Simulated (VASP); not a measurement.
NaLiZnS2: single point with PBEsol

NaLiZnS2:

```
Na Li Zn S
1.0
     3.92233    0.00000    0.00000
    -1.96116    3.39683    0.00000
     0.00000    0.00000    7.02857
Na Li Zn S
1 1 1 2
Direct
  0.00000 0.00000 0.02616
  0.33333 0.66667 0.35665
  0.66667 0.33333 0.61163
  0.33333 0.66667 0.73381
  0.66667 0.33333 0.27174
```

The cell comes from a database or a generator and needn't be the stable form of this composition.

The cell isn't the ideal one: strain -0.015 along x and y, +0.030 along z, atoms carried along.

```yaml
Program: VASP 6.6.1
Task: single point
Functional: PBEsol
Potentials_or_basis: VASP PAW PBE potentials, release 64 (Na_pv, Li_sv, Zn, S)
Cutoff: 520 eV
k_mesh: 9 × 9 × 4
Occupations: gaussian, width 0.05 eV
Spin: no spin polarisation
Dipole_correction: no
Further_INCAR_settings: ALGO = Normal; EDIFF = 1e-06; NBANDS = 25
```

```
Largest force          : 0.406 eV/Å
Band gap on the k mesh : 1.65 eV, direct
```

Forces in eV/Å, atoms in the order of the input:
```
Na   0.000  0.000  0.051
Li   0.000  0.000  0.037
Zn   0.000  0.000 -0.257
S    0.000  0.000 -0.238
S    0.000  0.000  0.406
```

Levels at points of the mesh, in eV from the valence-band top:
```tsv
k point	band 13	band 14	band 15	band 16	band 17	band 18	band 19	band 20	band 21	band 22
(0.00, 0.00, 0.00)	-0.86	-0.86	-0.49	0.00	0.00	1.65	4.53	6.24	6.24	6.58
(0.00, 0.00, 0.50)	-1.73	-0.82	-0.82	-0.06	-0.06	2.48	5.18	6.18	6.18	6.39
```

It took 58 s on 1 thread of Intel(R) Xeon(R) 6975P-C (Granite Rapids) (shared host), peak memory 0.27 GiB.

Caveat: the PAW data sets were made with another functional, which shifts forces and pressure a little; an odd mesh through Γ misses points on the zone boundary, where band edges often lie.
